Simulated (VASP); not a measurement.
**HfS3: input slips in a band-gap run and what they do**

Aim: see how common mistakes in a band-structure run show up, on HfS3. The starting structure is a computed structure from the Materials Project. The atoms were first relaxed with LDA in that cell, in a run that isn't shown, and the relaxed structure is the one below.

Program: VASP 6.6.1. Level of theory: Kohn-Sham DFT with plane waves and PAW; LDA. Results are calculated unless marked as measured.

## 1. The structure

It takes space group P2_1/m (No. 11, monoclinic). Conventional cell: a = 5.134 Å, b = 3.599 Å, c = 9.169 Å, α = 90.00°, β = 97.56°, γ = 90.00°. Nearest to Hf lie 8 S at 2.56 to 2.71 Å. Nearest to S lie 1 S at 2.07 Å and 2 Hf at 2.57 Å. S has 4 Hf at 2.56 to 2.71 Å nearest. Nearest to S lie 1 S at 2.07 Å and 2 Hf at 2.57 Å. Farther neighbours and most contacts between anions are not listed.

Structure file:

```cif
data_structure
_symmetry_space_group_name_H-M 'P2_1/m'
_symmetry_Int_Tables_number 11
_cell_length_a 5.1340
_cell_length_b 3.5989
_cell_length_c 9.1691
_cell_angle_alpha 90.000
_cell_angle_beta 97.557
_cell_angle_gamma 90.000
_cell_volume 167.94
loop_
_atom_site_label
_atom_site_type_symbol
_atom_site_symmetry_multiplicity
_atom_site_Wyckoff_symbol
_atom_site_fract_x
_atom_site_fract_y
_atom_site_fract_z
_atom_site_occupancy
Hf1 Hf 2 e 0.71503 0.25000 0.35220 1
S1 S 2 e 0.47419 0.75000 0.18473 1
S2 S 2 e 0.76246 0.75000 0.55319 1
S3 S 2 e 0.12152 0.25000 0.81418 1
```

## 2. Reference bands

INCAR

```
SYSTEM = HfS3
PREC = Accurate
ENCUT = 350
EDIFF = 1E-06
NELM = 100
ISMEAR = 0
SIGMA = 0.03
LREAL = .FALSE.
ALGO = Normal
GGA = CA
NBANDS = 48
LASPH = .TRUE.
LORBIT = 11
LWAVE = .FALSE.
LCHARG = .FALSE.
KPAR = 8
```

POSCAR

```
HfS3
1.0
    5.1340115123      0.0000000000      0.0000000000
    0.0000000000      3.5988844500      0.0000000000
   -1.2058819440      0.0000000000      9.0894540011
Hf S
2 6
Direct
    0.7150253671      0.2500000000      0.3522013354
    0.2849746329      0.7500000000      0.6477986646
    0.4741911717      0.7500000000      0.1847290075
    0.5258088283      0.2500000000      0.8152709925
    0.7624604612      0.7500000000      0.5531895672
    0.2375395388      0.2500000000      0.4468104328
    0.1215191393      0.2500000000      0.8141795028
    0.8784808607      0.7500000000      0.1858204972
```

KPOINTS

```
Automatic mesh
0
Gamma
4 6 4
0 0 0
```

KPOINTS_OPT

```
Line mode
8
Line-mode
Reciprocal
  0.00000000   0.00000000   0.00000000 GAMMA
  0.00000000   0.00000000   0.50000000 Y

  0.00000000   0.00000000   0.50000000 Y
 -0.47133282   0.00000000   0.61070714 H

 -0.47133282   0.00000000   0.61070714 H
 -0.50000000   0.00000000   0.50000000 C

 -0.50000000   0.00000000   0.50000000 C
 -0.50000000   0.50000000   0.50000000 E

 -0.50000000   0.50000000   0.50000000 E
 -0.52866718   0.50000000   0.38929286 M1

 -0.52866718   0.50000000   0.38929286 M1
 -0.50000000   0.50000000   0.00000000 A

 -0.50000000   0.50000000   0.00000000 A
 -0.50000000   0.00000000   0.00000000 X

 -0.50000000   0.00000000   0.00000000 X
 -0.52866718   0.00000000   0.38929286 H1

 -0.47133282   0.50000000   0.61070714 M
  0.00000000   0.50000000   0.50000000 D

  0.00000000   0.50000000   0.50000000 D
  0.00000000   0.50000000   0.00000000 Z

  0.00000000   0.00000000   0.50000000 Y
  0.00000000   0.50000000   0.50000000 D
```

PAW data sets: Hf_pv and S (LDA family, release 64).

Started as:

```console
> mpirun -np 8 vasp_std
```

The program printed:

```text
[banner, memory and clock lines left out]
running    8 mpi-ranks, on    1 nodes
 distrk:  each k-point on    1 cores,    8 groups
 distr:  one band on    1 cores,    1 groups

 POSCAR found type information on POSCAR HfS
 POSCAR found :  2 types and       8 ions
|                                                                             |
|           W    W    AA    RRRRR   N    N  II  N    N   GGGG   !!!           |
|           W    W   A  A   R    R  NN   N  II  NN   N  G    G  !!!           |
|           W    W  A    A  R    R  N N  N  II  N N  N  G       !!!           |
|           W WW W  AAAAAA  RRRRR   N  N N  II  N  N N  G  GGG   !            |
|           WW  WW  A    A  R   R   N   NN  II  N   NN  G    G                |
|           W    W  A    A  R    R  N    N  II  N    N   GGGG   !!!           |
|                                                                             |
|     For optimal performance we recommend to set                             |
|       NCORE = 2 up to number-of-cores-per-socket                            |
|     NCORE specifies how many cores store one orbital (NPAR=cpu/NCORE).      |
|     This setting can greatly improve the performance of VASP for DFT.       |
|     The default, NCORE=1 might be grossly inefficient on modern             |
|     multi-core architectures or massively parallel machines. Do your        |
|     Unfortunately you need to use the default for GW and RPA                |
|     calculations (for HF NCORE is supported but not extensively tested      |
|     yet).                                                                   |
|                                                                             |

 LDA part: xc-table for (Slater(with rela. corr.)+CA(PZ))
 , standard interpolation
 POSCAR, INCAR and KPOINTS ok, starting setup
 FFT: planning ... GRIDC
 FFT: planning ... GRID_SOFT
 FFT: planning ... GRID
 WAVECAR not read
 entering main loop
       N       E                     dE             d eps       ncg     rms          rms(c)
DAV:   1     0.227047182510E+03    0.22705E+03   -0.21211E+04  4016   0.773E+02
DAV:   2    -0.455360306732E+02   -0.27258E+03   -0.25926E+03  4848   0.210E+02
DAV:   3    -0.623852974382E+02   -0.16849E+02   -0.16683E+02  4888   0.468E+01
DAV:   4    -0.626736930248E+02   -0.28840E+00   -0.28809E+00  4896   0.720E+00
DAV:   5    -0.626799882853E+02   -0.62953E-02   -0.62948E-02  4944   0.101E+00    0.703E+01
DAV:   6    -0.599039343577E+02    0.27761E+01   -0.39688E+00  4392   0.748E+00    0.480E+01
DAV:   7    -0.597445693577E+02    0.15937E+00   -0.20936E+00  4840   0.602E+00    0.448E+00
DAV:   8    -0.596419158090E+02    0.10265E+00   -0.54230E-01  4400   0.297E+00    0.278E+00
DAV:   9    -0.596393176378E+02    0.25982E-02   -0.65203E-02  4816   0.856E-01    0.873E-01
DAV:  10    -0.596387581732E+02    0.55946E-03   -0.65626E-03  4616   0.306E-01    0.760E-01
DAV:  11    -0.596385326671E+02    0.22551E-03   -0.10814E-03  4816   0.127E-01    0.821E-02
DAV:  12    -0.596385171424E+02    0.15525E-04   -0.15071E-04  4480   0.490E-02    0.687E-02
DAV:  13    -0.596385179502E+02   -0.80783E-06   -0.14239E-05  4880   0.126E-02    0.417E-02
DAV:  14    -0.596385189505E+02   -0.10003E-05   -0.39977E-06  4816   0.987E-03    0.501E-02
DAV:  15    -0.596385176607E+02    0.12898E-05   -0.25727E-06  3896   0.631E-03    0.820E-03
DAV:  16    -0.596385176585E+02    0.22101E-08   -0.50278E-07  2744   0.265E-03
   1 F= -.59638518E+02 E0= -.59638518E+02  d E =-.229178E-14
 Start KPOINTS_OPT (optional k-point list driver)
k-point batch [1-40\88]
       N       E                     dE             ncg
DAV:   1    -0.408088956473E+04   -0.37251E+05     4080
DAV:   2    -0.147673978871E+05   -0.10687E+05     4840
DAV:   3    -0.154324370572E+05   -0.66504E+03     4816
DAV:   4    -0.154444932237E+05   -0.12056E+02     4800
DAV:   5    -0.154447859820E+05   -0.29276E+00     4936
DAV:   6    -0.154447955194E+05   -0.95375E-02     4888
DAV:   7    -0.154447958883E+05   -0.36887E-03     5016
DAV:   8    -0.154447959045E+05   -0.16144E-04     4552
DAV:   9    -0.154447959052E+05   -0.71576E-06     3160
[...]
k-point batch [81-88\88]
       N       E                     dE             ncg
DAV:   1     0.383119065056E+05   -0.72549E+04      816
DAV:   2     0.361893263251E+05   -0.21226E+04      960
DAV:   3     0.360593546901E+05   -0.12997E+03      960
DAV:   4     0.360570267285E+05   -0.23280E+01     1000
DAV:   5     0.360569789014E+05   -0.47827E-01      992
DAV:   6     0.360569773626E+05   -0.15388E-02     1008
DAV:   7     0.360569773011E+05   -0.61476E-04      984
DAV:   8     0.360569772983E+05   -0.27872E-05      968
DAV:   9     0.360569772982E+05   -0.11706E-06      648
```

It took 42 s on 8 MPI ranks of Intel Xeon Platinum 8559C (Emerald Rapids), shared host; peak memory 2.9 GiB; 5.4 min of CPU time.

The logs omit lines about the potential files and the build; timing stands in the text.

OUTCAR, selected parts (step 2):

```text
ion  position               nearest neighbor table
   1  0.715  0.250  0.352-   5 2.56   5 2.56   8 2.57   8 2.57   3 2.57   3 2.57   6 2.71   6 2.71

  LATTYP: Found a simple monoclinic cell.
 ALAT       =     5.1340115123
 B/A-ratio  =     0.7009887768
 C/A-ratio  =     1.7859516263
 COS(beta)  =    -0.1315159004

 Subroutine GETGRP returns: Found  4 space group operations
 (whereof  2 operations were pure point group operations)

The static configuration has the point symmetry S_2 .
 The point group associated with its full space group is C_2h.

 Found     40 irreducible k-points:

   k-points           NKPTS =     40   k-points in BZ     NKDIM =     40   number of bands    NBANDS=     48

   dimension x,y,z NGX =    32 NGY =   24 NGZ =   56
   dimension x,y,z NGXF=    64 NGYF=   48 NGZF=  112

   ENCUT  =  350.0 eV  25.72 Ry    5.07 a.u.   7.83  5.49 13.99*2*pi/ulx,y,z

   NELECT =      56.0000    total number of electrons

 k-points in reciprocal lattice and weights: Automatic mesh
   0.00000000  0.00000000  0.00000000       0.010
   0.25000000  0.00000000  0.00000000       0.021
   0.50000000  0.00000000  0.00000000       0.010
   0.00000000  0.16666667  0.00000000       0.021
   0.25000000  0.16666667  0.00000000       0.042
   0.50000000  0.16666667  0.00000000       0.021
   0.00000000  0.33333333  0.00000000       0.021
   0.25000000  0.33333333  0.00000000       0.042
   0.50000000  0.33333333  0.00000000       0.021
[...]
0.25000000  0.50000000  0.50000000       0.021
   0.50000000  0.50000000  0.50000000       0.010

 average (electrostatic) potential at core
       1 -38.5634       2 -38.5634       3 -88.0779       4 -88.0779       5 -87.2206
       6 -87.2206       7 -88.0703       8 -88.0703

 E-fermi :   3.8701

 k-point     1 :       0.0000    0.0000    0.0000
  band No.  band energies     occupation
    ...
     24       3.1682      2.00000
     25       3.2845      2.00000
     26       3.3180      2.00000
     27       3.5639      2.00000
     28       3.7199      2.00000
     29       4.7968      0.00000
     30       5.4682      0.00000
     31       7.3796      0.00000
     32       7.5312      0.00000
     33       7.6473      0.00000
    ...

 k-point     2 :       0.2500    0.0000    0.0000
  band No.  band energies     occupation
    ...
     24       2.5784      2.00000
     25       3.3315      2.00000
     26       3.3570      2.00000
     27       3.5281      2.00000
     28       3.6914      2.00000
     29       5.0571      0.00000
     30       5.5033      0.00000
     31       6.3982      0.00000
     32       6.7846      0.00000
     33       7.0098      0.00000
    ...

 k-point     3 :       0.5000    0.0000    0.0000
  band No.  band energies     occupation
    ...
     24       1.9685      2.00000
     25       3.1138      2.00000
     26       3.4669      2.00000
     27       3.4857      2.00000
     28       3.5107      2.00000
     29       5.1368      0.00000
     30       5.2964      0.00000
     31       5.4748      0.00000
     32       5.5344      0.00000
     33       6.7147      0.00000
    ...

  Total       -4.0349641     -3.7993846     -1.5554665      0.0000000      0.0000000     -0.0171791
  in kB      -38.4935286    -36.2461020    -14.8391393      0.0000000      0.0000000     -0.1638882
  external PRESSURE =     -29.8595900 kB  Pullay stress =       0.0000000 kB

  energy-cutoff  :      350.00
  volume of cell :      167.94
      direct lattice vectors                 reciprocal lattice vectors
     5.134011512  0.000000000  0.000000000     0.194779462  0.000000000  0.025841050
     0.000000000  3.598884450  0.000000000     0.000000000  0.277863881  0.000000000
    -1.205881944  0.000000000  9.089454001     0.000000000  0.000000000  0.110017609

 POSITION                                       TOTAL-FORCE (eV/Angst)
 -----------------------------------------------------------------------------------
      3.24624      0.89972      3.20132         0.002300      0.000000      0.001853
      0.68189      2.69916      5.88814        -0.002300      0.000000     -0.001853
      2.21174      2.69916      1.67909        -0.002285      0.000000     -0.007921
      1.71639      0.89972      7.41037         0.002285     -0.000000      0.007921
      3.24740      2.69916      5.02819         0.001286      0.000000      0.001249
      0.68073      0.89972      4.06126        -0.001286      0.000000     -0.001249
     -0.35792      0.89972      7.40045        -0.009849      0.000000     -0.004737
      4.28605      2.69916      1.68901         0.009849      0.000000      0.004737
 -----------------------------------------------------------------------------------
    total drift:                               -0.000000      0.000000      0.000000

  FREE ENERGIE OF THE ION-ELECTRON SYSTEM (eV)
  ---------------------------------------------------
  free  energy   TOTEN  =       -59.6385176585 eV

  energy  without entropy=      -59.6385176585  energy(sigma->0) =      -59.63851766

 total charge
# of ion       s       p       d       tot
------------------------------------------
    1        0.288   6.480   1.595   8.363
    2        0.288   6.480   1.595   8.363
    3        1.365   2.318   0.000   3.683
    4        1.365   2.318   0.000   3.683
    5        1.322   2.440   0.000   3.763
    6        1.322   2.440   0.000   3.763
    7        1.365   2.319   0.000   3.684
    8        1.365   2.319   0.000   3.684
--------------------------------------------------
tot          8.680  27.114   3.190  38.985

[... 3 further parts left out ...]
```

Spin-orbit coupling is off here; with elements this heavy it can split and shift levels by tenths of an eV. At this level the cell is under a tension of 3.0 GPa, so at these settings it is away from equilibrium.

The reference gap is 0.978 eV.

## 3. Bands with a wide metal-type smearing

A slip made on purpose: a wide metal-type smearing. Against step 2 the input has ISMEAR = 1 and SIGMA = 1 (also changed: NELM).

Changes to INCAR since step 2:

```diff
@@ -4,5 +4,5 @@
 EDIFF = 1E-06
-NELM = 100
-ISMEAR = 0
-SIGMA = 0.03
+NELM = 60
+ISMEAR = 1
+SIGMA = 1
 LREAL = .FALSE.
```

POSCAR is that of step 2.

KPOINTS is that of step 2.

KPOINTS_OPT is that of step 2.

Started as:

```console
> mpirun -np 8 vasp_std
```

The program printed:

```text
[banner, memory and clock lines left out]
running    8 mpi-ranks, on    1 nodes
[...]
[... a notice as in an earlier step ...]

 LDA part: xc-table for (Slater(with rela. corr.)+CA(PZ))
 , standard interpolation
 POSCAR, INCAR and KPOINTS ok, starting setup
[...]
entering main loop
       N       E                     dE             d eps       ncg     rms          rms(c)
DAV:   1     0.227059040288E+03    0.22706E+03   -0.21211E+04  4016   0.773E+02
DAV:   2    -0.453945396421E+02   -0.27245E+03   -0.25895E+03  4848   0.210E+02
DAV:   3    -0.622242017467E+02   -0.16830E+02   -0.16661E+02  4888   0.468E+01
DAV:   4    -0.625121848752E+02   -0.28798E+00   -0.28767E+00  4896   0.720E+00
[...]
DAV:  12    -0.594441885106E+02    0.14588E-04   -0.13849E-04  4512   0.461E-02    0.843E-02
DAV:  13    -0.594441884339E+02    0.76622E-07   -0.14913E-05  4712   0.129E-02    0.565E-02
DAV:  14    -0.594441888131E+02   -0.37917E-06   -0.46884E-06  4728   0.933E-03
   1 F= -.59444189E+02 E0= -.59611317E+02  d E =0.501385E+00
 Start KPOINTS_OPT (optional k-point list driver)
k-point batch [1-40\88]
       N       E                     dE             ncg
DAV:   1    -0.408386312355E+04   -0.37253E+05     4080
DAV:   2    -0.147701343307E+05   -0.10686E+05     4840
DAV:   3    -0.154352201019E+05   -0.66509E+03     4816
DAV:   4    -0.154472776349E+05   -0.12058E+02     4792
DAV:   5    -0.154475704694E+05   -0.29283E+00     4952
DAV:   6    -0.154475800126E+05   -0.95432E-02     4896
DAV:   7    -0.154475803819E+05   -0.36927E-03     5016
DAV:   8    -0.154475803980E+05   -0.16173E-04     4528
DAV:   9    -0.154475803987E+05   -0.71369E-06     3136
[...]
k-point batch [81-88\88]
       N       E                     dE             ncg
DAV:   1     0.383113046011E+05   -0.72555E+04      816
DAV:   2     0.361887756728E+05   -0.21225E+04      960
DAV:   3     0.360587862349E+05   -0.12999E+03      960
DAV:   4     0.360564576244E+05   -0.23286E+01     1000
DAV:   5     0.360564097925E+05   -0.47832E-01      992
DAV:   6     0.360564082537E+05   -0.15388E-02     1008
DAV:   7     0.360564081923E+05   -0.61487E-04      984
DAV:   8     0.360564081895E+05   -0.27893E-05      968
DAV:   9     0.360564081894E+05   -0.11633E-06      648
```

The job ended after 32 s (8 MPI ranks; peak memory 2.8 GiB).

From OUTCAR (step 3):

```text
  Total       -4.2681324     -4.3711671     -1.6218274      0.0000000      0.0000000     -0.0330105
  in kB      -40.7179522    -41.7009022    -15.4722215      0.0000000      0.0000000     -0.3149202
  external PRESSURE =     -32.6303586 kB  Pullay stress =       0.0000000 kB

 POSITION                                       TOTAL-FORCE (eV/Angst)
 -----------------------------------------------------------------------------------
      3.24624      0.89972      3.20132         0.002031     -0.000000     -0.028962
      0.68189      2.69916      5.88814        -0.002031     -0.000000      0.028962
      2.21174      2.69916      1.67909         0.084439      0.000000      0.005415
      1.71639      0.89972      7.41037        -0.084439     -0.000000     -0.005415
      3.24740      2.69916      5.02819         0.001300      0.000000      0.024461
      0.68073      0.89972      4.06126        -0.001300     -0.000000     -0.024461
     -0.35792      0.89972      7.40045         0.077374      0.000000     -0.010136
      4.28605      2.69916      1.68901        -0.077374     -0.000000      0.010136
 -----------------------------------------------------------------------------------
    total drift:                               -0.000000      0.000000      0.000000

  FREE ENERGIE OF THE ION-ELECTRON SYSTEM (eV)
  ---------------------------------------------------
  free  energy   TOTEN  =       -59.4441888131 eV

  energy  without entropy=      -59.9455733334  energy(sigma->0) =      -59.61131699

[... 2 parts as in an earlier step ...]

[... 1 further part left out ...]
[key lines of the parts left out:]
E-fermi :   4.0298
```

With a wide metal-type smearing the gap is 0.969 eV, -0.009 eV from the reference.

[end of part 1 of 2]

[Lines on the potential files, build, host, timing and source positions are cut from VASP's logs without a mark.]

[Logs are printed without paths, hosts, clocks, repeated set-up lines and the standing remarks that a program may print on its own settings, such as how far it seeks lower states.]

[Hosts, paths, dates, database ids (printed as entryN), source tags and the programs' standing remarks are cut or masked in the printed files.]
